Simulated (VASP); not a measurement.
# Be: spin susceptibility from a Zeeman field

Be, P6_3/mmc (no. 194), 2 atoms in the cell. PBE, Zeeman field on the spins; PAW potentials Be (PBE set).

BEXT (eV): 0.005.

## Input

INCAR.step1:
```
SYSTEM = Be
PREC = Accurate
ENCUT = 600
EDIFF = 1E-8
NELM = 200
ALGO = Normal
ISMEAR = -5
SIGMA = 0.1
LREAL = .False.
LASPH = .True.
LMAXMIX = 4
LORBIT = 11
LWAVE = .False.
LCHARG = .True.
GGA = PE
ISPIN = 2
MAGMOM = 2*0
NBANDS = 10
```

INCAR.step2, as INCAR.step1 but for:
```
- LCHARG = .True.
+ LCHARG = .False.
+ BEXT = -0.005
+ ICHARG = 11
```

INCAR.step3, as INCAR.step2 but for:
```
- BEXT = -0.005
+ BEXT = 0.005
```

INCAR.step4, as INCAR.step3 but for:
```
- BEXT = 0.005
- ICHARG = 11
+ BEXT = -0.005
+ ICHARG = 1
```

INCAR.step5, as INCAR.step4 but for:
```
- BEXT = -0.005
+ BEXT = 0.005
```

KPOINTS:
```
Automatic mesh
0
Gamma
  40 40 22
  0 0 0
```

POSCAR:
```
Be
1.0
    2.2853000000      0.0000000000      0.0000000000
   -1.1426500000      1.9791278553      0.0000000000
    0.0000000000      0.0000000000      3.5842000000
Be
2
Direct
    0.6666666667      0.3333333333      0.7500000000
    0.3333333333      0.6666666667      0.2500000000
```

Commands (each step's output is kept before the next begins):
```
cat potpaw_PBE.64/Be/POTCAR > POTCAR
cp INCAR.step1 INCAR
mpirun -np 4 vasp_std > vasp.out
cp INCAR.step2 INCAR
mpirun -np 4 vasp_std > vasp.out
cp INCAR.step3 INCAR
mpirun -np 4 vasp_std > vasp.out
cp INCAR.step4 INCAR
mpirun -np 4 vasp_std > vasp.out
cp INCAR.step5 INCAR
mpirun -np 4 vasp_std > vasp.out
```

## Result

- Spin response (muB per atom per eV): 0.07
- Stoner enhancement: 1.08
- Spin susceptibility (1e-6 emu per mole of atoms): 2

Spin moment in the field:

| BEXT (eV) | Density fixed (muB) | Density relaxed (muB) |
|---|---|---|
| -0.005 | 0.0006 | 0.0007 |
| 0.005 | -0.0006 | -0.0007 |

BEXT raises the spin-up levels and lowers the spin-down ones by its value.

VASP 6.6.1 took 689 s on 4 cores (Intel Xeon Platinum 8488C (Sapphire Rapids)), a shared host.
